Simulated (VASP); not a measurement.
# Mg2Ti (Fm-3m) in VASP: further runs, part 2 of 2

VASP 6.6.1.

## 4. Single point, PBE

This run uses another cell than the first one, of 16.71 Å³/atom.

The input, INCAR:

```
SYSTEM = Mg2Ti
PREC = Accurate
ENCUT = 600
EDIFF = 1E-6
ISMEAR = 0
SIGMA = 0.1
LREAL = .FALSE.
LASPH = .TRUE.
NELM = 120
ALGO = Normal
ISIF = 2
LWAVE = .FALSE.
LCHARG = .FALSE.
GGA = PE
NBANDS = 15
GGA_COMPAT = .FALSE.
```

The input, KPOINTS:

```
regular mesh
0
G
  6 6 6
  0 0 0
```

The input, POSCAR:

```
Mg2Ti
1.0
    0.0000000000      2.9265807400      2.9265807400
    2.9265807400      0.0000000000      2.9265807400
    2.9265807400      2.9265807400      0.0000000000
Mg Ti
2 1
Direct
    0.7500000000      0.7500000000      0.7500000000
    0.2500000000      0.2500000000      0.2500000000
    0.0000000000      0.0000000000      0.0000000000
```

Potentials or basis: VASP PAW PBE potentials, release 64 (Mg, Ti_sv).

On the command line:

```bash
cat potpaw_PBE.64/Mg/POTCAR potpaw_PBE.64/Ti_sv/POTCAR > POTCAR
mpirun -np 1 vasp_std > vasp.out
```

OUTCAR:

```text
SYSTEM = Mg2Ti
   PREC = Accurate
   ENCUT = 600
   EDIFF = 1E-6
   ISMEAR = 0
   LREAL = .FALSE.
   LASPH = .TRUE.
   NELM = 120
   ISIF = 2
   GGA = PE

 ion  position               nearest neighbor table
   1  0.750  0.750  0.750-   3 2.53   3 2.53   3 2.53   3 2.53   2 2.93   2 2.93   2 2.93   2 2.93
                             2 2.93   2 2.93
   2  0.250  0.250  0.250-   3 2.53   3 2.53   3 2.53   3 2.53   1 2.93   1 2.93   1 2.93   1 2.93
                             1 2.93   1 2.93
   3  0.000  0.000  0.000-   1 2.53   1 2.53   1 2.53   1 2.53   2 2.53   2 2.53   2 2.53   2 2.53

  LATTYP: Found a face centered cubic cell.
 ALAT       =     5.8531614800

  Lattice vectors:

 A1 = (   0.0000000000,   2.9265807400,   2.9265807400)
 A2 = (   2.9265807400,   0.0000000000,   2.9265807400)
 A3 = (   2.9265807400,   2.9265807400,   0.0000000000)

Analysis of symmetry for initial positions (statically):
=====================================================================
 Subroutine PRICEL returns:
 Original cell was already a primitive cell.

 Routine SETGRP: Setting up the symmetry group for a
 face centered cubic supercell.

 Subroutine GETGRP returns: Found 48 space group operations
 (whereof 48 operations were pure point group operations)
 out of a pool of 48 trial point group operations.

The static configuration has the point symmetry O_h .

Analysis of symmetry for dynamics (positions and initial velocities):
=====================================================================
 Subroutine PRICEL returns:
 Original cell was already a primitive cell.

 Routine SETGRP: Setting up the symmetry group for a
 face centered cubic supercell.

 Subroutine GETGRP returns: Found 48 space group operations
 (whereof 48 operations were pure point group operations)
 out of a pool of 48 trial point group operations.

The dynamic configuration has the point symmetry O_h .

 Subroutine INISYM returns: Found 48 space group operations
 (whereof 48 operations are pure point group operations),
 and found     1 'primitive' translations

[... 119 lines left out ...]
 Gauss-broadening in eV      SIGMA  =   0.10
  energy-cutoff  :      600.00
  volume of cell :       50.13
 maximum number of plane-waves:      1687
 NGX is ok and might be reduce to    36
   NGX = 17   NGY = 17   NGZ = 17

 number of electron      16.0000002 magnetization

 Free energy of the ion-electron system (eV)
  ---------------------------------------------------
  ext. energy  EPLUGINS =         0.00000000
  ---------------------------------------------------
  free energy    TOTEN  =        -6.40391740 eV

  energy without entropy =       -6.38184510  energy(sigma->0) =       -6.39288125

 E-fermi :   5.3972     XC(G=0): -10.1345

 val. band max:        5.3878667213   @ k =   0.5000   0.3333   0.0000
 cond. band min:       5.4105630357   @ k =   0.1667   0.1667   0.0000
 fundamental gap:      0.0226963144
 Fermi energy:         5.3971556218

 k-point     1 :       0.0000    0.0000    0.0000
  band No.  band energies     occupation
      1     -51.0701      2.00000
      2     -27.4378      2.00000
      3     -27.4378      2.00000
      4     -27.4378      2.00000
      5      -1.7121      2.00000
      6       4.6692      2.00000
      7       4.6692      2.00000
      8       4.6692      2.00000
      9       5.8829      0.00000
     10       5.8829      0.00000
     11      10.8410      0.00000
     12      10.8410      0.00000
     13      10.8410      0.00000
     14      13.7250      0.00000
[... 257 lines left out ...]
      2     -27.4540      2.00000
      3     -27.4473      2.00000
      4     -27.4440      2.00000
      5       2.6754      2.00000
      6       2.8492      2.00000
      7       3.3075      2.00000
      8       4.3143      2.00000
      9       6.3130      0.00000
     10       6.3918      0.00000
     11       6.4378      0.00000
     12       6.5439      0.00000
     13       7.9047      0.00000
     14      12.1385      0.00000
     15      12.9237      0.00000

------------------------ aborting loop because EDIFF is reached ----------------------------------------

  FORCE on cell =-STRESS in cart. coord.  units (eV):
  Direction    XX          YY          ZZ          XY          YZ          ZX
  --------------------------------------------------------------------------------------
  -------------------------------------------------------------------------------------
  Total       10.1221581     10.1221581     10.1221581      0.0000000      0.0000000     -0.0000000
  in kB      323.4984277    323.4984277    323.4984277      0.0000000      0.0000000     -0.0000000
  external PRESSURE =     323.4984277 kB  Pullay stress =       0.0000000 kB

 VOLUME and BASIS-vectors are now :
 -----------------------------------------------------------------------------
  energy-cutoff  :      600.00
  volume of cell :       50.13
      direct lattice vectors                 reciprocal lattice vectors
     0.000000000  2.926580740  2.926580740    -0.170847841  0.170847841  0.170847841
     2.926580740  0.000000000  2.926580740     0.170847841 -0.170847841  0.170847841
     2.926580740  2.926580740  0.000000000     0.170847841  0.170847841 -0.170847841

 POSITION                                       TOTAL-FORCE (eV/Angst)
 -----------------------------------------------------------------------------------
      4.38987      4.38987      4.38987         0.000000      0.000000      0.000000
      1.46329      1.46329      1.46329        -0.000000     -0.000000     -0.000000
      0.00000      0.00000      0.00000        -0.000000     -0.000000     -0.000000
 -----------------------------------------------------------------------------------
    total drift:                               -0.000000      0.000000      0.000000

  FREE ENERGIE OF THE ION-ELECTRON SYSTEM (eV)
  ---------------------------------------------------
  free  energy   TOTEN  =        -6.4039173966 eV

  energy  without entropy=       -6.3818451032  energy(sigma->0) =       -6.39288125
```

OSZICAR:

```text
N       E                     dE             d eps       ncg     rms          rms(c)
DAV:   1     0.114601296253E+03    0.11460E+03   -0.82994E+03   480   0.118E+03
DAV:   2    -0.167876111642E+00   -0.11477E+03   -0.10964E+03   487   0.294E+02
DAV:   3    -0.705768290960E+01   -0.68898E+01   -0.65183E+01   779   0.653E+01
DAV:   4    -0.724352584995E+01   -0.18584E+00   -0.18522E+00   531   0.958E+00
DAV:   5    -0.724873795717E+01   -0.52121E-02   -0.52119E-02   726   0.148E+00    0.798E+00
DAV:   6    -0.669184669795E+01    0.55689E+00   -0.50020E+00   553   0.252E+01    0.452E+00
DAV:   7    -0.638799200700E+01    0.30385E+00   -0.13453E+00   523   0.132E+01    0.216E+00
DAV:   8    -0.642911751963E+01   -0.41126E-01   -0.15877E-01   596   0.448E+00    0.116E+00
DAV:   9    -0.640391669048E+01    0.25201E-01   -0.53124E-02   537   0.270E+00    0.211E-01
DAV:  10    -0.640411367496E+01   -0.19698E-03   -0.33719E-03   593   0.464E-01    0.910E-02
DAV:  11    -0.640393852818E+01    0.17515E-03   -0.11662E-03   522   0.457E-01    0.259E-02
DAV:  12    -0.640391629560E+01    0.22233E-04   -0.10517E-04   550   0.146E-01    0.130E-02
DAV:  13    -0.640391750203E+01   -0.12064E-05   -0.46137E-06   571   0.278E-02    0.169E-03
DAV:  14    -0.640391739658E+01    0.10546E-06   -0.28050E-07   268   0.493E-03
   1 F= -.64039174E+01 E0= -.63928812E+01  d E =-.220723E-01
```

Run time: 9.3 s. Hardware: 1 thread of Intel Xeon 6975P-C (Granite Rapids), shared host; peak memory 0.21 GiB.

What came out:

| Quantity | Value |
| --- | --- |
| Free energy | -6.4039 eV |
| Pressure | 32.3 GPa |
| Band gap on the k mesh | zero (bands 8 and 9 overlap by 0.88 eV) |

## 5. Single point, PBE

This run uses another cell than the first one, of 25.30 Å³/atom.

The input, INCAR:

```
SYSTEM = Mg2Ti
  PREC = Accurate
  ENCUT = 600
  EDIFF = 1E-6
  ISMEAR = 0
  SIGMA = 0.1
  LREAL = .False.
  LASPH = .True.
  NELM = 120
  ALGO = Normal
  ISIF = 2
  LWAVE = .False.
  LCHARG = .False.
  GGA = PE
  NBANDS = 15
  GGA_COMPAT = .False.
```

The input, KPOINTS:

```
regular mesh
0
Gamma
  6 6 6
  0 0 0
```

The input, POSCAR:

```
Mg2Ti
1.0
    0.0000000000      3.3606921450      3.3606921450
    3.3606921450      0.0000000000      3.3606921450
    3.3606921450      3.3606921450      0.0000000000
Mg Ti
2 1
Direct
    0.7500000000      0.7500000000      0.7500000000
    0.2500000000      0.2500000000      0.2500000000
    0.0000000000      0.0000000000      0.0000000000
```

On the command line:

```bash
cat potpaw_PBE.64/Mg/POTCAR potpaw_PBE.64/Ti_sv/POTCAR > POTCAR
mpirun -np 1 vasp_std > vasp.out
```

Run time: 11 s. Hardware: 1 thread of Intel Xeon 6975P-C (Granite Rapids), shared host; peak memory 0.24 GiB.

The run converged. Its results:

- Free energy: -8.3461 eV
- Pressure: 0.2 GPa
- Band gap on the k mesh: zero (bands 8 and 9 overlap by 0.48 eV)

Levels at points of the mesh, in eV from the Fermi level:
| k point | band 4 | band 5 | band 6 | band 7 | band 8 | band 9 | band 10 | band 11 | band 12 | band 13 |
| --- | --- | --- | --- | --- | --- | --- | --- | --- | --- | --- |
| (0.00, 0.00, 0.00) | -33.41 | -5.71 | -0.45 | -0.45 | -0.45 | 0.54 | 0.54 | 4.20 | 4.20 | 4.20 |
| (0.50, 0.00, 0.00) | -33.41 | -3.60 | -2.91 | -0.26 | -0.26 | 0.46 | 0.73 | 0.73 | 2.53 | 2.53 |
| (0.50, 0.50, 0.00) | -33.41 | -2.59 | -2.36 | -1.40 | 0.41 | 0.53 | 0.53 | 0.60 | 0.60 | 0.92 |

## 6. The runs side by side

```csv
task,cell,k mesh,cutoff (eV),gap on the mesh (eV),pressure (GPa)
single point,"a = 4.766 Å, angles 60.0°, 3 atoms",12 × 12 × 12,520,none,0.0
relaxation of cell and atoms,"relaxed from a = 4.753 Å, angles 60.0°, 3 atoms",12 × 12 × 12,600,none,0.0
single point,"a = 4.139 Å, angles 60.0°, 3 atoms",6 × 6 × 6,600,none,32.3
single point,"a = 4.753 Å, angles 60.0°, 3 atoms",6 × 6 × 6,600,none,0.2
```

Alike in all rows: level PBE; potentials or basis VASP PAW PBE potentials, release 64 (Mg, Ti_sv); no spin polarisation; smearing gaussian 0.1 eV.

Absolute energies hang on the potentials; compare differences alone.
